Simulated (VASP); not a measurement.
A run of VASP 6.6.1 is set up as follows.

INCAR

```
SYSTEM = Sr2Mg
PREC = Accurate
ENCUT = 520
EDIFF = 1E-6
ISMEAR = -1
SIGMA = 0.05
LREAL = .False.
LASPH = .True.
NELM = 100
ALGO = Normal
ISIF = 2
LWAVE = .False.
LCHARG = .False.
GGA = PS
NBANDS = 18
```

The input KPOINTS:

```
regular mesh
0
Gamma
  12 12 12
  0 0 0
```

POSCAR

```
Sr2Mg
1.0
   -1.9663703707      1.9663703707      6.7279714104
    1.9663703707     -1.9663703707      6.7279714104
    1.9663703707      1.9663703707     -6.7279714104
Sr Mg
2 1
Direct
    0.3580338600      0.3580338600      0.0000000000
    0.6419661400      0.6419661400      0.0000000000
    0.0000000000      0.0000000000      0.0000000000
```

Potentials or basis: VASP PAW PBE potentials, release 64 (Sr_sv, Mg).

Command:

```console
$ cat potpaw_PBE.64/Sr_sv/POTCAR potpaw_PBE.64/Mg/POTCAR > POTCAR
$ mpirun -np 1 vasp_std > vasp.out
```

Task: Predict the pressure.

Result: 3.9 GPa.

Task: Estimate the band gap on the k mesh.

Result: Zero (band 11 reaches 2.89 eV, above the bottom of band 12 at 1.92 eV).

Task: Predict the largest force.

Result: 0.245 eV/Å.

Stress tensor (GPa, compression positive):
```
3.87 0.00 0.00
0.00 3.87 0.00
0.00 0.00 4.09
```

Caveat: the PAW data sets were made with another functional, which shifts forces and pressure a little.

Run time: the PBEsol single point behind this (3 atoms in its input) took 11 min of wall time on one MPI rank of Intel Xeon 6975P-C. The host was shared with other jobs.
